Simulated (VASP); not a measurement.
# Ba3Mn2O8 (R-3m) in VASP: single point with r2SCAN

Aim: the single point of Ba3Mn2O8 with r2SCAN.

Everything below comes from runs of VASP 6.6.1. Logs are shortened: lines on timing, memory, paths and dates and some standing lists are left out, and cuts for length are marked.

### Step 1. The cell of the first run

It takes space group R-3m (No. 166, trigonal). The conventional cell has a = 5.711 Å, b = 5.711 Å, c = 21.444 Å, α = 90.00°, β = 90.00°, γ = 120.00°. Ba (site symmetry -3m) has 12 O at 2.76 to 3.30 Å and 6 Mn at 3.66 Å within 3.7 Å. Ba (site symmetry 3m) has 10 O at 2.62 to 2.91 Å and 3 Mn at 3.49 Å within 3.5 Å. Within 2.2 Å of Mn (site symmetry 3m) lie 4 O at 1.67 to 1.71 Å. O (site symmetry m) has 1 Mn at 1.71 Å within 2.3 Å. O (site symmetry 3m) has 1 Mn at 1.67 Å within 2.2 Å.

### Step 2. Single point, r2SCAN

POSCAR reads:

```
Ba3Mn2O8
1.0
    2.8553640000      1.6485451700      7.1479433300
   -2.8553640000      1.6485451700      7.1479433300
    0.0000000000     -3.2970903500      7.1479433300
Ba Mn O
3 2 8
Direct
    0.0000000000      0.0000000000      0.0000000000
    0.2069200000      0.2069200000      0.2069200000
    0.7930800000      0.7930800000      0.7930800000
    0.4070800000      0.4070800000      0.4070800000
    0.5929200000      0.5929200000      0.5929200000
    0.7271300000      0.7271300000      0.2418800000
    0.2418800000      0.7271300000      0.7271300000
    0.7271300000      0.2418800000      0.7271300000
    0.7581200000      0.2728700000      0.2728700000
    0.2728700000      0.2728700000      0.7581200000
    0.2728700000      0.7581200000      0.2728700000
    0.3291400000      0.3291400000      0.3291400000
    0.6708600000      0.6708600000      0.6708600000
```

INCAR.step1 reads:

```
  PREC = Accurate
  ENCUT = 520
  ISMEAR = -1
  SIGMA = 0.05
  LREAL = False
  LASPH = True
  NELM = 80
  NBANDS = 64
  GGA = PE
  ALGO = Normal
  EDIFF = 1E-4
  LWAVE = True
  LCHARG = False
```

INCAR.step2 reads:

```
  PREC = Accurate
  ENCUT = 520
  EDIFF = 1E-6
  ISMEAR = -1
  SIGMA = 0.05
  LREAL = False
  LASPH = True
  NELM = 80
  ALGO = Normal
  ISIF = 2
  LWAVE = False
  LCHARG = False
  METAGGA = R2SCAN
  LMIXTAU = True
  NBANDS = 64
  ISTART = 1
```

KPOINTS reads:

```
Automatic mesh
0
Gamma
  5 5 5
```

Potentials or basis: VASP PAW PBE potentials, release 64 (Ba_sv, Mn_pv, O).

On the command line:

```console
cat potpaw_PBE.64/Ba_sv/POTCAR potpaw_PBE.64/Mn_pv/POTCAR potpaw_PBE.64/O/POTCAR > POTCAR
cp INCAR.step1 INCAR
mpirun -np 1 vasp_std > vasp.out
cp INCAR.step2 INCAR
mpirun -np 1 vasp_std > vasp.out
```

OUTCAR:

```text
PREC = Accurate
   ENCUT = 520
   EDIFF = 1E-6
   ISMEAR = -1
   LREAL = False
   LASPH = True
   NELM = 80
   ISIF = 2
   METAGGA = R2SCAN
   ISTART = 1

 ion  position               nearest neighbor table
   1  0.000  0.000  0.000-   6 2.76  10 2.76   8 2.76   9 2.76   7 2.76  11 2.76  13 3.30  12 3.30
                            13 3.30  13 3.30  12 3.30  12 3.30   4 3.66   5 3.66   4 3.66   5 3.66
   2  0.207  0.207  0.207-  12 2.62  11 2.83   9 2.83  10 2.83   8 2.91   7 2.91   7 2.91   8 2.91
                             6 2.91   6 2.91   5 3.49   5 3.49   5 3.49   3 3.72   3 3.72   3 3.72
   3  0.793  0.793  0.793-  13 2.62   8 2.83   7 2.83   6 2.83   9 2.91  11 2.91   9 2.91  11 2.91
                            10 2.91  10 2.91   4 3.49   4 3.49   4 3.49   2 3.72   2 3.72   2 3.72
   4  0.407  0.407  0.407-  12 1.67  10 1.71  11 1.71   9 1.71   3 3.49   3 3.49   3 3.49   1 3.66
                             1 3.66   1 3.66
   5  0.593  0.593  0.593-  13 1.67   6 1.71   8 1.71   7 1.71   2 3.49   2 3.49   2 3.49   1 3.66
                             1 3.66   1 3.66
   6  0.727  0.727  0.242-   5 1.71   1 2.76   3 2.83   2 2.91   2 2.91
   7  0.242  0.727  0.727-   5 1.71   1 2.76   3 2.83   2 2.91   2 2.91
   8  0.727  0.242  0.727-   5 1.71   1 2.76   3 2.83   2 2.91   2 2.91
   9  0.758  0.273  0.273-   4 1.71   1 2.76   2 2.83   3 2.91   3 2.91
  10  0.273  0.273  0.758-   4 1.71   1 2.76   2 2.83   3 2.91   3 2.91
  11  0.273  0.758  0.273-   4 1.71   1 2.76   2 2.83   3 2.91   3 2.91
  12  0.329  0.329  0.329-   4 1.67   2 2.62   1 3.30   1 3.30   1 3.30
  13  0.671  0.671  0.671-   5 1.67   3 2.62   1 3.30   1 3.30   1 3.30

  LATTYP: Found a trigonal (rhomboedric) cell.
 ALAT       =     7.8717150989
 COS(alpha) =     0.7368434282

  Lattice vectors:

 A1 = (   2.8553640000,   1.6485451700,   7.1479433300)
 A2 = (  -2.8553640000,   1.6485451700,   7.1479433300)
 A3 = (   0.0000000000,  -3.2970903500,   7.1479433300)

Analysis of symmetry for initial positions (statically):
=====================================================================
 Subroutine PRICEL returns:
 Original cell was already a primitive cell.

 Routine SETGRP: Setting up the symmetry group for a
 trigonal (rhombohedral) supercell.

 Subroutine GETGRP returns: Found 12 space group operations
 (whereof 12 operations were pure point group operations)
 out of a pool of 12 trial point group operations.

The static configuration has the point symmetry D_3d.

Analysis of symmetry for dynamics (positions and initial velocities):
=====================================================================
 Subroutine PRICEL returns:
 Original cell was already a primitive cell.

 Routine SETGRP: Setting up the symmetry group for a
 trigonal (rhombohedral) supercell.

 Subroutine GETGRP returns: Found 12 space group operations
 (whereof 12 operations were pure point group operations)
 out of a pool of 12 trial point group operations.

The dynamic configuration has the point symmetry D_3d.

 Subroutine INISYM returns: Found 12 space group operations
 (whereof 12 operations are pure point group operations),
 and found     1 'primitive' translations

----------------------------------------------------------------------------------------

                                     Primitive cell

  volume of cell :     201.8806

  direct lattice vectors                    reciprocal lattice vectors
     2.855364000  1.648545170  7.147943330     0.175109023  0.101099242  0.046633461
    -2.855364000  1.648545170  7.147943330    -0.175109023  0.101099242  0.046633461
     0.000000000 -3.297090350  7.147943330     0.000000000 -0.202198483  0.046633460

  length of vectors
     7.871715099  7.871715099  7.871715101     0.207506400  0.207506400  0.207506400

  position of ions in fractional coordinates (direct lattice)
     0.000000000  0.000000000  0.000000000
     0.206920000  0.206920000  0.206920000
     0.793080000  0.793080000  0.793080000
     0.407080000  0.407080000  0.407080000
     0.592920000  0.592920000  0.592920000
     0.727130000  0.727130000  0.241880000
     0.241880000  0.727130000  0.727130000
     0.727130000  0.241880000  0.727130000
     0.758120000  0.272870000  0.272870000
     0.272870000  0.272870000  0.758120000
     0.272870000  0.758120000  0.272870000
     0.329140000  0.329140000  0.329140000
     0.670860000  0.670860000  0.670860000

  ion indices of the primitive-cell ions
   primitive index   ion index
                 1           1
                 2           2
[... 25 lines left out ...]
     0.000000000 -0.040439697  0.009326692     0.000000000  0.000000000  0.200000000

  Length of vectors
     0.041501280  0.041501280  0.041501280

  Shift w.r.t. Gamma in fractional coordinates (k-lattice)
     0.000000000  0.000000000  0.000000000

 Subroutine IBZKPT returns following result:
 ===========================================

 Found     19 irreducible k-points:

 Following reciprocal coordinates:
            Coordinates               Weight
  0.000000  0.000000  0.000000      1.000000
  0.200000  0.000000  0.000000      6.000000
  0.400000  0.000000  0.000000      6.000000
  0.200000  0.200000  0.000000      6.000000
  0.400000  0.200000  0.000000     12.000000
 -0.400000  0.200000  0.000000     12.000000
[... 11 lines left out ...]
  0.400000  0.400000  0.400000      2.000000
 -0.400000  0.400000  0.400000      6.000000
   k-points           NKPTS =     19   k-points in BZ     NKDIM =     19   number of bands    NBANDS=     64
   number of dos      NEDOS =    301   number of ions     NIONS =     13
   total plane-waves  NPLWV = 216000
   dimension x,y,z NGX =    60 NGY =   60 NGZ =   60
   dimension x,y,z NGXF=   120 NGYF=  120 NGZF=  120
   ions per type =               3   2   8
   NGX,Y,Z   is equivalent  to a cutoff of  12.67, 12.67, 12.67 a.u.
   NGXF,Y,Z  is equivalent  to a cutoff of  25.34, 25.34, 25.34 a.u.
 SYSTEM =  unknown system
   PREC   = accura    normal or accurate (medium, high low for compatibility)
   ISTART =      1    job   : 0-new  1-cont  2-samecut
   ICHARG =      0    charge: 1-file 2-atom 10-const
   ISPIN  =      1    spin polarized calculation?
   LNONCOLLINEAR =      F non collinear calculations
   LSORBIT =      F    spin-orbit coupling
   LASPH  =      T    aspherical Exc in radial PAW
   ENCUT  =  520.0 eV  38.22 Ry    6.18 a.u.  14.64 14.64 14.64*2*pi/ulx,y,z
   NELM   =     80;   NELMIN=  2; NELMDL=  0     # of ELM steps
   EDIFF  = 0.1E-05   stopping-criterion for ELM
   LREAL  =      F    real-space projection
   EDIFFG = 0.1E-04   stopping-criterion for IOM
   NSW    =      0    number of steps for IOM
   IBRION =     -1    ionic relax: 0-MD 1-quasi-New 2-CG
   NFREE  =      0    steps in history (QN), initial steepest desc. (CG)
   ISIF   =      2    stress and relaxation
   ISYM   =      2    0-nonsym 1-usesym 2-fastsym
   POTIM  = 0.5000    time-step for ionic-motion
   TEBEG  =    0.0;   TEEND  =   0.0 temperature during run
   PSTRESS=    0.0 pullay stress
   NELECT =     104.0000    total number of electrons
   NUPDOWN=      -1.0000    fix difference up-down
   EMIN   =  10.00;   EMAX   =-10.00  energy-range for DOS
   EFERMI =   0.00;   METHOD = LEGACY
   ISMEAR =    -1;   SIGMA  =   0.05  broadening in eV -4-tet -1-fermi 0-gaus
   EFERMI_NEDOS =   21; number of points for ismear=-14 and -15
   IALGO  =     38    algorithm
   IMIX   =      4    mixing-type and parameters
     AMIX     =   0.40;   BMIX     =  1.00
     AMIX_MAG =   1.60;   BMIX_MAG =  1.00
  volume/ion in A,a.u.               =      15.53       104.80
  Fermi-wavevector in a.u.,A,eV,Ry     =   1.312364  2.480009 23.433312  1.722300
  Thomas-Fermi vector in A             =   2.442762
   LORBIT       =      0    0 simple, 1 ext, 2 COOP (PROOUT), +10 PAW based schemes
   METAGGA = R2SCAN    functional components
   LHFCALC =     F    Hartree Fock is set to
   AEXX    =    0.0000 exact exchange contribution
   IVDW    =     0    specifies the selected vdW correction
   LEPSILON=     F    determine dielectric tensor
   LRPA    =     F    only Hartree local field effects (RPA)
 non-spin polarized calculation
  energy-cutoff  :      520.00
  volume of cell :      201.88
 maximum number of plane-waves:      5452
   NGX = 29   NGY = 29   NGZ = 29

 number of electron     103.9999987 magnetization

 Free energy of the ion-electron system (eV)
  ---------------------------------------------------
  ext. energy  EPLUGINS =         0.00000000
  ---------------------------------------------------
  free energy    TOTEN  =      -187.29238084 eV

  energy without entropy =     -187.12266324  energy(sigma->0) =     -187.20752204

 E-fermi :   3.5449     XC(G=0): -10.6992

 val. band max:        3.5448349264   @ k =   0.2000   0.0000   0.0000
 cond. band min:       3.5479136951   @ k =  -0.4000   0.4000   0.2000
 fundamental gap:      0.0030787687
 Fermi energy:         3.5449308226

 k-point     1 :       0.0000    0.0000    0.0000
  band No.  band energies     occupation
      1     -48.2896      2.00000
      2     -48.2889      2.00000
      3     -48.1617      2.00000
      4     -48.1617      2.00000
      5     -48.1617      2.00000
      6     -48.1617      2.00000
[... 1262 lines left out ...]
     63       8.2100      0.00000
     64       8.5635      0.00000

------------------------ aborting loop because EDIFF is reached ----------------------------------------

  FORCE on cell =-STRESS in cart. coord.  units (eV):
  Direction    XX          YY          ZZ          XY          YZ          ZX
  --------------------------------------------------------------------------------------
  -------------------------------------------------------------------------------------
  Total       -0.3239328     -0.3239328      1.6013992      0.0000000     -0.0000000      0.0000000
  in kB       -2.5708150     -2.5708150     12.7091209      0.0000000     -0.0000000      0.0000000
  external PRESSURE =       2.5224970 kB  Pullay stress =       0.0000000 kB

 VOLUME and BASIS-vectors are now :
 -----------------------------------------------------------------------------
  energy-cutoff  :      520.00
  volume of cell :      201.88
      direct lattice vectors                 reciprocal lattice vectors
     2.855364000  1.648545170  7.147943330     0.175109023  0.101099242  0.046633461
    -2.855364000  1.648545170  7.147943330    -0.175109023  0.101099242  0.046633461
     0.000000000 -3.297090350  7.147943330     0.000000000 -0.202198483  0.046633460

 POSITION                                       TOTAL-FORCE (eV/Angst)
 -----------------------------------------------------------------------------------
      0.00000      0.00000      0.00000        -0.000000     -0.000000     -0.000000
      0.00000     -0.00000      4.43716        -0.000000      0.000000     -0.060530
      0.00000     -0.00000     17.00667        -0.000000     -0.000000      0.060530
      0.00000     -0.00000      8.72935        -0.000000     -0.000000      0.371315
      0.00000     -0.00000     12.71448        -0.000000      0.000000     -0.371315
      0.00000      1.59991     12.12391        -0.000000     -0.358643      0.068309
     -1.38557     -0.79996     12.12391         0.310594      0.179322      0.068309
      1.38557     -0.79996     12.12391        -0.310594      0.179322      0.068309
      1.38557      0.79996      9.31992        -0.310594     -0.179322     -0.068309
      0.00000     -1.59991      9.31992        -0.000000      0.358643     -0.068309
     -1.38557      0.79996      9.31992         0.310594     -0.179322     -0.068309
      0.00000     -0.00000      7.05802        -0.000000     -0.000000      0.018772
      0.00000     -0.00000     14.38581        -0.000000      0.000000     -0.018772
 -----------------------------------------------------------------------------------
    total drift:                                0.000000      0.000000      0.000000

  FREE ENERGIE OF THE ION-ELECTRON SYSTEM (eV)
  ---------------------------------------------------
  free  energy   TOTEN  =      -187.2923808419 eV

  energy  without entropy=     -187.1226632448  energy(sigma->0) =     -187.20752204
```

Wall time 30 min (1 thread of Intel Xeon Platinum 8259CL at 2.50GHz (Skylake/Cascade Lake), shared host); peak memory 0.67 GiB.

Results:

* Free energy: -187.2924 eV
* Pressure: 0.3 GPa
* Largest force: 0.371 eV/Å
* Band gap on the k mesh: zero (bands 52 and 53 overlap by 0.11 eV)

Forces on the atoms (eV/Å):
```
Ba   0.000  0.000  0.000
Ba   0.000  0.000 -0.061
Ba   0.000  0.000  0.061
Mn   0.000  0.000  0.371
Mn   0.000  0.000 -0.371
O    0.000 -0.359  0.068
O    0.311  0.179  0.068
O   -0.311  0.179  0.068
O   -0.311 -0.179 -0.068
O    0.000  0.359 -0.068
O    0.311 -0.179 -0.068
O    0.000  0.000  0.019
O    0.000  0.000 -0.019
```

Stress tensor (GPa, compression positive):
```
-0.26  0.00  0.00
 0.00 -0.26  0.00
 0.00  0.00  1.27
```

Levels at points of the mesh, in eV from the Fermi level:
| k point | band 48 | band 49 | band 50 | band 51 | band 52 | band 53 | band 54 | band 55 | band 56 | band 57 |
| --- | --- | --- | --- | --- | --- | --- | --- | --- | --- | --- |
| (0.00, 0.00, 0.00) | -3.06 | -3.00 | -2.81 | -0.03 | -0.03 | -0.02 | -0.02 | 1.71 | 1.85 | 1.85 |

Caveat: the PAW data sets were made with another functional, which shifts forces and pressure a little; spin-orbit coupling is left out, which moves the levels of the heavy elements; the run has no spin polarisation; semilocal functionals often make such compounds metallic where correlation or magnetic order opens a gap, which also shifts bond lengths.
